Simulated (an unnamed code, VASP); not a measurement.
# Cross-check of Na (bcc) between VASP and the unnamed code

Aim: how closely do two programs agree when they are given the same cell, functional and k mesh? The cell is taken from a series of runs on this material, whose earlier steps may have relaxed, scaled, displaced or heated it; both programs get it as it stands.

Calculated with the unnamed code; plane waves, with VASP 6.6.1 beside it; r2SCAN0.

**1. Starting point**

The structure is cubic, space group Im-3m (No. 229). Conventional cell: a = 4.225 Å, b = 4.225 Å, c = 4.225 Å, α = 90.00°, β = 90.00°, γ = 90.00°. Nearest to Na lie 8 Na at 3.66 Å.

**2. VASP: single point, r2SCAN0**

A single point takes one fixed geometry, so differences don't come from the geometry; what else differs is listed under the comparison.

Lines of VASP's logs that name or quote its potential files are left out.

The run reads the wave functions of an earlier VASP run, which isn't shown here.

Input file INCAR:

```
SYSTEM = Na
PREC = Accurate
ENCUT = 400
EDIFF = 1E-06
NELM = 100
ISMEAR = -1
SIGMA = 0.05
LREAL = .FALSE.
ALGO = Normal
LHFCALC = .TRUE.
AEXX = 0.25
METAGGA = R2SCAN
LASPH = .TRUE.
NBANDS = 9
PRECFOCK = Fast
LORBIT = 11
LWAVE = .FALSE.
LCHARG = .FALSE.
KPAR = 8
ISIF = 2
```

Input file POSCAR:

```
Na
1.0
   -2.1125000000      2.1125000000      2.1125000000
    2.1125000000     -2.1125000000      2.1125000000
    2.1125000000      2.1125000000     -2.1125000000
Na
1
Direct
    0.0000000000      0.0000000000      0.0000000000
```

Input file KPOINTS:

```
Automatic mesh
0
Gamma
8 8 8
0 0 0
```

PAW data sets: Na_pv (PBE family, release 64).

Command:

```console
$ mpirun -np 8 vasp_std
```

Numbers of over 12 decimals in the logs are rounded to 6 here.

Log:

```text
[banner, memory and clock lines left out]
running    8 mpi-ranks, on    1 nodes
 distrk:  each k-point on    1 cores,    8 groups
 distr:  one band on    1 cores,    1 groups

 POSCAR found type information on POSCAR Na
 POSCAR found :  1 types and       1 ions
|                                                                             |
|           W    W    AA    RRRRR   N    N  II  N    N   GGGG   !!!           |
|           W    W   A  A   R    R  NN   N  II  NN   N  G    G  !!!           |
|           W    W  A    A  R    R  N N  N  II  N N  N  G       !!!           |
|           W WW W  AAAAAA  RRRRR   N  N N  II  N  N N  G  GGG   !            |
|           WW  WW  A    A  R   R   N   NN  II  N   NN  G    G                |
|           W    W  A    A  R    R  N    N  II  N    N   GGGG   !!!           |
|                                                                             |
|     For optimal performance we recommend to set                             |
|       NCORE = 2 up to number-of-cores-per-socket                            |
|     NCORE specifies how many cores store one orbital (NPAR=cpu/NCORE).      |
|     This setting can greatly improve the performance of VASP for DFT.       |
|     The default, NCORE=1 might be grossly inefficient on modern             |
|     multi-core architectures or massively parallel machines. Do your        |
|     Unfortunately you need to use the default for GW and RPA                |
|     calculations (for HF NCORE is supported but not extensively tested      |
|     yet).                                                                   |
|                                                                             |

|                                                                             |
|               ----> ADVICE to this user running VASP <----                  |
|                                                                             |
|     You enforced a specific xc type in the INCAR file but a different       |
|     [... a line on the potential file left out ...]
|     I HOPE YOU KNOW WHAT YOU ARE DOING!                                     |
|                                                                             |

 LDA part: xc-table for (None), standard interpolation
 found WAVECAR, reading the header
 POSCAR, INCAR and KPOINTS ok, starting setup
 FFT: planning ... GRIDC
 FFT: planning ... GRID_SOFT
 FFT: planning ... GRID
 reading WAVECAR
 the WAVECAR file was read successfully
 initial charge from wavefunction
 entering main loop
       N       E                     dE             d eps       ncg     rms          rms(c)
DAV:   1    -0.326469659891E+01   -0.32647E+01   -0.35968E-01   522   0.590E+00    0.334E-01
DAV:   2    -0.326403468608E+01    0.66191E-03   -0.75407E-03   615   0.124E+00    0.182E-01
DAV:   3    -0.326311908821E+01    0.91560E-03   -0.20173E-03   687   0.830E-01    0.814E-02
DAV:   4    -0.326297814747E+01    0.14094E-03   -0.39697E-04   654   0.367E-01    0.376E-02
DAV:   5    -0.326292933225E+01    0.48815E-04   -0.59040E-05   751   0.139E-01    0.193E-02
DAV:   6    -0.326289553998E+01    0.33792E-04   -0.81940E-06   559   0.504E-02    0.109E-02
DAV:   7    -0.326287117550E+01    0.24364E-04   -0.14270E-06   559   0.189E-02    0.656E-03
DAV:   8    -0.326285407391E+01    0.17102E-04   -0.32516E-07   531   0.741E-03    0.405E-03
DAV:   9    -0.326284246367E+01    0.11610E-04   -0.98470E-08   332   0.333E-03    0.253E-03
DAV:  10    -0.326283483386E+01    0.76298E-05   -0.44878E-08   264   0.194E-03    0.159E-03
DAV:  11    -0.326282979972E+01    0.50341E-05   -0.20947E-08   261   0.113E-03    0.101E-03
DAV:  12    -0.326282652373E+01    0.32760E-05   -0.10239E-08   261   0.696E-04    0.639E-04
DAV:  13    -0.326282438509E+01    0.21386E-05   -0.63078E-09   261   0.563E-04    0.407E-04
DAV:  14    -0.326282298355E+01    0.14015E-05   -0.29804E-09   261   0.375E-04    0.259E-04
DAV:  15    -0.326282205722E+01    0.92633E-06   -0.16154E-09   261   0.277E-04
   1 F= -.32628221E+01 E0= -.32607123E+01  d E =-.421952E-02
```

Hardware: 8 MPI ranks of AMD EPYC 7R43 (Zen 3), shared host.

From OUTCAR (step 2):

```text
ion  position               nearest neighbor table
   1  0.000  0.000  0.000-

  LATTYP: Found a body centered cubic cell.
 ALAT       =     4.2250000000

 Subroutine GETGRP returns: Found 48 space group operations
 (whereof 48 operations were pure point group operations)

The static configuration has the point symmetry O_h .

 Found     29 irreducible k-points:

   k-points           NKPTS =     29   k-points in BZ     NKDIM =    512   number of bands    NBANDS=      9

   dimension x,y,z NGX =    24 NGY =   24 NGZ =   24
   dimension x,y,z NGXF=    48 NGYF=   48 NGZF=   48

   ENCUT  =  400.0 eV  29.40 Ry    5.42 a.u.   5.97  5.97  5.97*2*pi/ulx,y,z

   NELECT =       7.0000    total number of electrons

 k-points in reciprocal lattice and weights: Automatic mesh
   0.00000000  0.00000000  0.00000000       0.002
   0.12500000  0.00000000  0.00000000       0.023
   0.25000000  0.00000000  0.00000000       0.023
   0.37500000  0.00000000  0.00000000       0.023
   0.50000000  0.00000000  0.00000000       0.012
   0.12500000  0.12500000  0.00000000       0.047
   0.25000000  0.12500000  0.00000000       0.094
   0.37500000  0.12500000  0.00000000       0.094
   0.25000000  0.25000000  0.00000000       0.047
[...]
0.50000000  0.50000000  0.37500000       0.023
   0.50000000  0.50000000  0.50000000       0.002

  exchange ACFDT corr.  =         0.00000000  see jH, gK, PRB 81, 115126

 average (electrostatic) potential at core
       1 -47.0624

 E-fermi :   0.5641

 k-point     1 :       0.0000    0.0000    0.0000
  band No.  band energies     occupation
      1     -28.8337      2.00000
      2     -28.8337      2.00000
      3     -28.8335      2.00000
      4      -4.0741      2.00000
      5      13.2079      0.00000
      6      13.2083      0.00000
      7      13.2083      0.00000
      8      14.2736      0.00000
      9      14.2736      0.00000

 k-point     2 :       0.1250    0.0000    0.0000
  band No.  band energies     occupation
      1     -28.8381      2.00000
      2     -28.8351      2.00000
      3     -28.8336      2.00000
      4      -3.7352      2.00000
      5      10.5586      0.00000
      6      11.9375      0.00000
      7      12.4797      0.00000
      8      12.9088      0.00000
      9      13.5729      0.00000

 k-point     3 :       0.2500    0.0000    0.0000
  band No.  band energies     occupation
      1     -28.8495      2.00000
      2     -28.8387      2.00000
      3     -28.8333      2.00000
      4      -2.7138      2.00000
      5       7.2976      0.00000
      6      10.6171      0.00000
      7      11.5351      0.00000
      8      11.7091      0.00000
      9      12.9153      0.00000

  Total       -0.0369218     -0.0369218     -0.0369218      0.0000000      0.0000000     -0.0000000
  in kB       -1.5687111     -1.5687111     -1.5687111      0.0000000      0.0000000     -0.0000000
  external PRESSURE =      -1.5687111 kB  Pullay stress =       0.0000000 kB

  energy-cutoff  :      400.00
  volume of cell :       37.71
      direct lattice vectors                 reciprocal lattice vectors
    -2.112500000  2.112500000  2.112500000     0.000000000  0.236686391  0.236686391
     2.112500000 -2.112500000  2.112500000     0.236686391  0.000000000  0.236686391
     2.112500000  2.112500000 -2.112500000     0.236686391  0.236686391  0.000000000

 POSITION                                       TOTAL-FORCE (eV/Angst)
 -----------------------------------------------------------------------------------
      0.00000      0.00000      0.00000         0.000000     -0.000000      0.000000
 -----------------------------------------------------------------------------------
    total drift:                                0.000000      0.000000      0.000000

  FREE ENERGIE OF THE ION-ELECTRON SYSTEM (eV)
  ---------------------------------------------------
  free  energy   TOTEN  =        -3.2628220572 eV

  energy  without entropy=       -3.2586025395  energy(sigma->0) =       -3.26071230

 total charge
# of ion       s       p       d       tot
------------------------------------------
    1        0.089   5.973   0.000   6.062

[... 3 further parts left out ...]
```

The k-mesh is coarse for a metal.

The run ends at a pressure of -0.16 GPa.

**3. The unnamed code: single point, r2SCAN0**

The unnamed code runs on its default PAW (the set named soft_2) files.

The same cell, functional, mesh and smearing now go to the unnamed code.

Input file input.yaml:

```yaml
crystal:
  lattice:
    - [-2.1125, 2.1125, 2.1125]
    - [2.1125, -2.1125, 2.1125]
    - [2.1125, 2.1125, -2.1125]
  atoms:
    - { symbol: Na, position: [0.0, 0.0, 0.0] }
basis:
  ecutwfc: 500
  xc_grid: 2
hamiltonian:
  xc: r2scan0
kpoints:
  mp_grid: { grid: [8, 8, 8] }
scf:
  occupations: { method: fermi_dirac, width: 0.05 }
  max_iter: 150
output:
  forces: true
  stress: true
checkpoint:
  write: "../Na.r2scan0.run"
  compress: false
  write_wavefunctions: false
  write_every: 100000
```

Command:

```console
$ dft run input.yaml --threads 8 --pin off --max-ram 13189MiB --backend cpu --events-out ev --progress --plain --runs-dir out
```

Log:

```text
Warning: output.stress: scf.convergence.dr2_threshold = 1e-7 eV (the SCF's general default) is looser than the 1e-10 eV advised for a printed stress (1e-10 eV for each atom of the cell: 1). What an SCF threshold leaves in a stress goes as its square root, and in the free energy as the threshold itself, and one threshold admits the most on a small cell: [figures from the program's tests cut] Set scf.convergence.dr2_threshold to 1e-10 eV or tighter. The threshold is an SCF's pass mark: one that does not reach it within its budget of iterations ends unconverged, or closes short of it on a stop that the run arms, and scf.convergence.dr2_threshold's page says what that costs each kind of run
Warning: output.stress: scf.exx.energy_threshold = 1e-6 eV is looser than the 1e-8 eV advised for a stress under a hybrid functional (1e-8 eV for each atom of the cell: 1). Every SCF of the exchange loop can meet its threshold on dr2 while the loop round them stops early: no threshold on dr2 bounds what that leaves in the stress. Set scf.exx.energy_threshold to 1e-8 eV or tighter. The threshold is the loop's pass mark: a loop that does not reach it within its budget of cycles ends unconverged, and scf.exx.energy_threshold's page has the law
Engine: dft, x86_64-unknown-linux-gnu
Pseudopotentials: kind: paw
Pseudopotential: Na, paw, valence charge 9, recommended cutoff 500 eV (meta_gga), Na.paw
Functional definition: r2SCAN0
  parameter a = 0.25
  parameter k0 = 0.174
  parameter k1 = 0.065
  parameter a1 = 4.9479
  exchange = (1 - a)*r2scan_x(k0 = k0, k1 = k1, a1 = a1) + a*exact_x
  correlation = r2scan_c
Crystal: 1 atoms, lattice volume = 37.709 Å³
Basis set: ecut = 500 eV, 959 PW (Γ), exchange–correlation on 54×54×54 points (8 copies of the dense FFT grid, shifted against one another)
Bands: 9, of which v1, the nominal top of the filled ones, is band 5 counted from 1 (4 counted from 0)
Symmetry: 48 space group operations
Space group: Im-3m (ITA 229), of the structure as read, at distance tolerance 3.4e-5 Å
k-points: 29 of 512
Non-local potential: Na, projectors of the file, l = 0: 3, l = 1: 2, l = 2: 1
PAW form: soft (Blöchl's): semilocal exchange-correlation on the pseudo side does not see the compensation charge
PAW frozen core: Na, regenerated for the run's functional, and the local potential with it (the file was generated under x = pbe(κ = 0.804, μ = 0.219515), c = pbe(β = 0.066725))
PAW one-centre angular grid: Na, 302 points (default); XC on 339 of its mesh's 2595 points in the sphere
Initial density: superposition of atomic densities (neutral atoms: chi_scale 0, normalization atom), corrected by the library's trained network
Initial wavefunctions: pseudopotential atomic-orbital guess
Functional: x = r2scan, c = r2scan; τ floored in thin density (d = 2e-4 eV/Å³), warm-up for x = 0.75 r2scan + 0.25 exact, c = r2scan; τ floored in thin density (d = 2e-4 eV/Å³)
SCF iter   1: F=—  HF=-1488.611414 eV  |F-HF|=—  |Δ(HF+E_count)|=         —  Δρ=7.13e-3  dr2=8.52e-3  dr2_τ=1.12e-4  ethr=1.77e-3  ⟨swp⟩=9.3  Hψ=1360  notcnv=0
preconditioner: auto → none  [insulator: Δε(μ)=0.263 eV  Ē_g=8.513 eV  σ=0.050 eV  W_gap=0.84  n_scr=12 (ndim 8)  ℏωp=6.0 eV  f_vac=0.000  D(μ)=0.61/eV (n_scr^D=0)]
iter 2 solved again at ethr=4.67e-6 eV; its pass at ethr=9.47e-5 eV (dr2=4.20e-4 eV) is discarded
SCF iter   2: F=—  HF=-1488.606598 eV  |F-HF|=—  |Δ(HF+E_count)|=   4.82e-3  Δρ=1.50e-3  dr2=4.20e-4  dr2_τ=2.20e-4  ethr=4.67e-6  ⟨swp⟩=2.1  Hψ=1092  notcnv=0  defer=1
SCF iter   3: F=—  HF=-1488.606925 eV  |F-HF|=—  |Δ(HF+E_count)|=   3.28e-4  Δρ=4.23e-4  dr2=3.08e-5  dr2_τ=8.21e-6  ethr=4.67e-6  ⟨swp⟩=3.0  Hψ=552  notcnv=0
SCF iter   4: F=—  HF=-1488.606985 eV  |F-HF|=—  |Δ(HF+E_count)|=   5.91e-5  Δρ=8.58e-6  dr2=1.97e-8  dr2_τ=5.16e-9  ethr=3.42e-7  ⟨swp⟩=2.0  Hψ=865  notcnv=0
SCF iter   5: F=—  HF=-1488.606985 eV  |F-HF|=—  |Δ(HF+E_count)|=   9.09e-8  Δρ=2.04e-6  dr2=3.64e-10  dr2_τ=3.45e-10  ethr=2.19e-10  ⟨swp⟩=3.0  Hψ=532  notcnv=0
SCF iter   6: F=-1488.606985 eV  HF=-1488.606985 eV  |F-HF|=1.14e-12  |Δ(HF+E_count)|=   1.16e-9  Δρ=1.24e-7  dr2=3.26e-12  dr2_τ=4.65e-13  ethr=4.05e-12  ⟨swp⟩=3.0  Hψ=526  notcnv=0
SCF 1 converged in 6 iterations: F = -1488.606985 eV  dr2 = 3.26e-12
  greatest PAW one-centre occupation: 1.000 electrons in one spin orbital (limit 2), on the Na atom at site 0 (counted from 0), in its partial waves of l = 0
Initial density: handed on by an earlier stage of this run
Initial wavefunctions: those handed on with the density
Functional: x = 0.75 r2scan + 0.25 exact, c = r2scan; τ floored in thin density (d = 2e-4 eV/Å³)
Frozen-core exchange: fock
iter 1 solved again at ethr=1.08e-5 eV; its pass at ethr=1.00e-1 eV (dr2=9.72e-4 eV) is discarded
SCF iter   1: F=—  HF=-1488.332138 eV  |F-HF|=—  |Δ(HF+E_count)|=         —  Δρ=2.26e-3  dr2=1.00e-3  dr2_τ=5.62e-5  ethr=1.08e-5  ⟨swp⟩=4.3  Hψ=1278  notcnv=0
preconditioner: auto → none  [insulator: Δε(μ)=0.562 eV  Ē_g=9.431 eV  σ=0.050 eV  W_gap=0.87  n_scr=12 (ndim 8)  ℏωp=6.0 eV  f_vac=0.000  D(μ)=0.48/eV (n_scr^D=0)]
SCF iter   2: F=—  HF=-1488.331943 eV  |F-HF|=—  |Δ(HF+E_count)|=   1.95e-4  Δρ=7.63e-4  dr2=1.19e-4  dr2_τ=9.00e-6  ethr=1.04e-5  ⟨swp⟩=2.0  Hψ=401  notcnv=0
SCF iter   3: F=—  HF=-1488.331911 eV  |F-HF|=—  |Δ(HF+E_count)|=   3.13e-5  Δρ=2.31e-4  dr2=6.96e-6  dr2_τ=5.13e-7  ethr=1.31e-6  ⟨swp⟩=3.0  Hψ=525  notcnv=0
SCF iter   4: F=-1488.331902 eV  HF=-1488.331903 eV  |F-HF|=7.36e-8  |Δ(HF+E_count)|=   8.70e-6  Δρ=3.32e-5  dr2=9.05e-8  dr2_τ=9.41e-8  ethr=7.42e-8  ⟨swp⟩=3.0  Hψ=543  notcnv=0
SCF 2 stopped early in 4 iterations: F = -1488.331902 eV  dr2 = 9.05e-8
hybrid outer 1: dexx = +4.049e-4 eV, tail = 6.48e-6 eV
Frozen-core exchange: fock
SCF iter   1: F=—  HF=-1488.331898 eV  |F-HF|=—  |Δ(HF+E_count)|=         —  Δρ=3.64e-5  dr2=1.96e-7  dr2_τ=1.50e-8  ethr=3.60e-7  ⟨swp⟩=4.3  Hψ=703  notcnv=0
preconditioner: auto → none  [insulator: Δε(μ)=0.569 eV  Ē_g=9.442 eV  σ=0.050 eV  W_gap=0.86  n_scr=12 (ndim 8)  ℏωp=6.0 eV  f_vac=0.000  D(μ)=0.48/eV (n_scr^D=0)]
SCF iter   2: F=—  HF=-1488.331898 eV  |F-HF|=—  |Δ(HF+E_count)|=   1.08e-7  Δρ=9.91e-6  dr2=1.28e-8  dr2_τ=8.78e-9  ethr=2.14e-9  ⟨swp⟩=3.0  Hψ=512  notcnv=0
SCF iter   3: F=-1488.331898 eV  HF=-1488.331898 eV  |F-HF|=8.14e-10  |Δ(HF+E_count)|=   1.43e-9  Δρ=3.68e-6  dr2=1.24e-9  dr2_τ=1.98e-10  ethr=1.40e-10  ⟨swp⟩=3.1  Hψ=551  notcnv=0  defer=3
SCF 3 converged in 3 iterations: F = -1488.331898 eV  dr2 = 1.24e-9
  Residual-converged pass: ⟨swp⟩=2.0  Hψ=389  notcnv=0  max |occ|·‖R‖ = 1.4e-6 eV (tolerance 2.4e-6 eV)  dr2=1.24e-9  dr2_τ=1.98e-10  dr2_onsite=5.79e-10  max |Δocc| = 1.5e-14
hybrid outer 2: dexx = +3.425e-8 eV, tail = 4.75e-9 eV, Δε = 2.08e-3 eV (about 1.24e-4 eV left of the loop's levels)
hybrid SCF converged: 2 outer / 7 inner (+6 warm-up), last move |dexx| = 3.43e-8 eV, tail = 4.75e-9 eV
Stability not checked: this state was not tested for a lower state beside it, because the functional holds exact exchange (a hybrid, or Hartree-Fock), whose exchange loop this test does not read (fock_operator; see scf.lower_state_search)
Free energy (F): -1488.331898 eV
Frozen-core exchange: fock
Harris-Foulkes:  -1488.331898 eV  (|F-HF|=8.14e-10)
Internal energy: -1488.327694 eV  (E = F + TS)
E sigma→0 (E₀):  -1488.329796 eV
Entropy (-TS):   -0.004204 eV (-4.204 meV/atom)
Fermi energy:    1.927261 eV
--- Per-component energies (eV) ---
  E_band       = -280.478140
  E_kinetic    = 120.430616
  E_local      = -1451.715722  (includes V_loc(G=0)·N_el)
  E_nonlocal   = 115.807813
  E_hartree    = 532.726729
  E_xc         = -27.746677
  E_vxc        = -40.884357  (∫ρ·V_xc dr)
  E_exx        = -46.311550  (= α·E_x^exact, valence–valence)
  E_paw        = -229.135670  (= ΣΔE_a)
  E_vpaw       = -0.190923  (= ΣTr[D̂ρ^β])
  E_aug_tail   = -0.000001  (compensation charges beyond the density's cutoff)
  E_vtau       = 3.245197  (kinetic-family band-sum trace: ∫τ·v_τ [+ j·A + Jᵃ·Aᵃ] dr)
  E_ewald      = -502.331052
  E_core_change = -0.052179  (= ΣΔE_core)
  E_smearing   = -0.004204  (= −TS)
  E_closure    = -0.000000  (closes the sum)
  Σ components = -1488.331898   (vs F -1488.331898, Δ=0.00e0)
--- Forces (eV/Å), atoms counted from 1 ---
  atom   1  Na     0.00000000    -0.00000000     0.00000000
  max |Σ_I F_I| component: 7.23e-30 eV/Å
--- Stress (GPa, compression-positive) ---
        0.088046      -0.000000       0.000000
       -0.000000       0.088046      -0.000000
       -0.000000       0.000000       0.088046
  P = ⅓ Tr σ = 0.0880 GPa (0.880 kbar)
--- Band table (eV; the first three rows and the last of 29) ---
  k-point 0: bands = ["-58.1757", "-27.3208", "-27.3208", "-27.3208", "-2.6900", "14.6820", "14.6820"]
  k-point 1: bands = ["-58.1754", "-27.3255", "-27.3223", "-27.3207", "-2.3625", "11.9867", "13.3884"]
  k-point 2: bands = ["-58.1748", "-27.3368", "-27.3260", "-27.3205", "-1.3371", "8.7079", "12.0611"]
  k-point 28: bands = ["-58.1726", "-27.3432", "-27.3432", "-27.3432", "7.0598", "7.0598", "7.5081"]
  guard bands above this table: 2 of the run's 9 bands. The solve was not asked for them (output.publish_guard_bands: true or output.eigenvalues: true publishes all)
```

The job ended after 4.5 s (8 threads of Intel Xeon 6975P-C (Granite Rapids), shared host).

Reading the cycles: dr2 is the Hartree energy of the density residual (eV), the measure of convergence; HF is the Harris–Foulkes estimate of the energy, which meets the free energy F at convergence.

The run ends at a pressure of 0.09 GPa.

**4. Comparison**

Known differences besides the potentials themselves: exact exchange at q = 0 is treated differently, which shows on coarse meshes; VASP keeps PBE cores, the unnamed code makes them for the functional; the data sets hold 9 valence electrons in the unnamed code (on its default PAW (the set named soft_2) files) and 7 in VASP; the cutoff is 500 eV in the unnamed code and 400 eV in VASP; VASP takes a coarser grid for exact exchange (PRECFOCK = Fast). Total energies have different zeros and are not compared.

Compared:

```tsv
quantity	unnamed code	VASP	difference
pressure (GPa)	0.09	-0.16	+0.24
```

**5. What came out**

| Quantity | Value |
| --- | --- |
| difference in pressure (single point, r2SCAN0) | 0.24 GPa |

In words: The difference in pressure is 0.24 GPa (single point, r2SCAN0), within the 1 GPa picked in this series as the mark of a large difference. The data sets hold unlike numbers of valence electrons (9 in the unnamed code and 7 in VASP), so part of the differences may come from the potentials. Such differences can come from data sets, numerical settings and the points named under the comparisons, not from the functional's error against experiment.

[Lines on the potential files, build, host, timing and source positions are cut from VASP's logs without a mark.]

[Logs are printed without paths, hosts, clocks, repeated set-up lines and the standing remarks that a program may print on its own settings, such as how far it seeks lower states.]

[Hosts, paths, dates, database ids (printed as entryN), source tags and the programs' standing remarks are cut or masked in the printed files.]

[VASP runs that did not converge can be left out without a line of their own.]
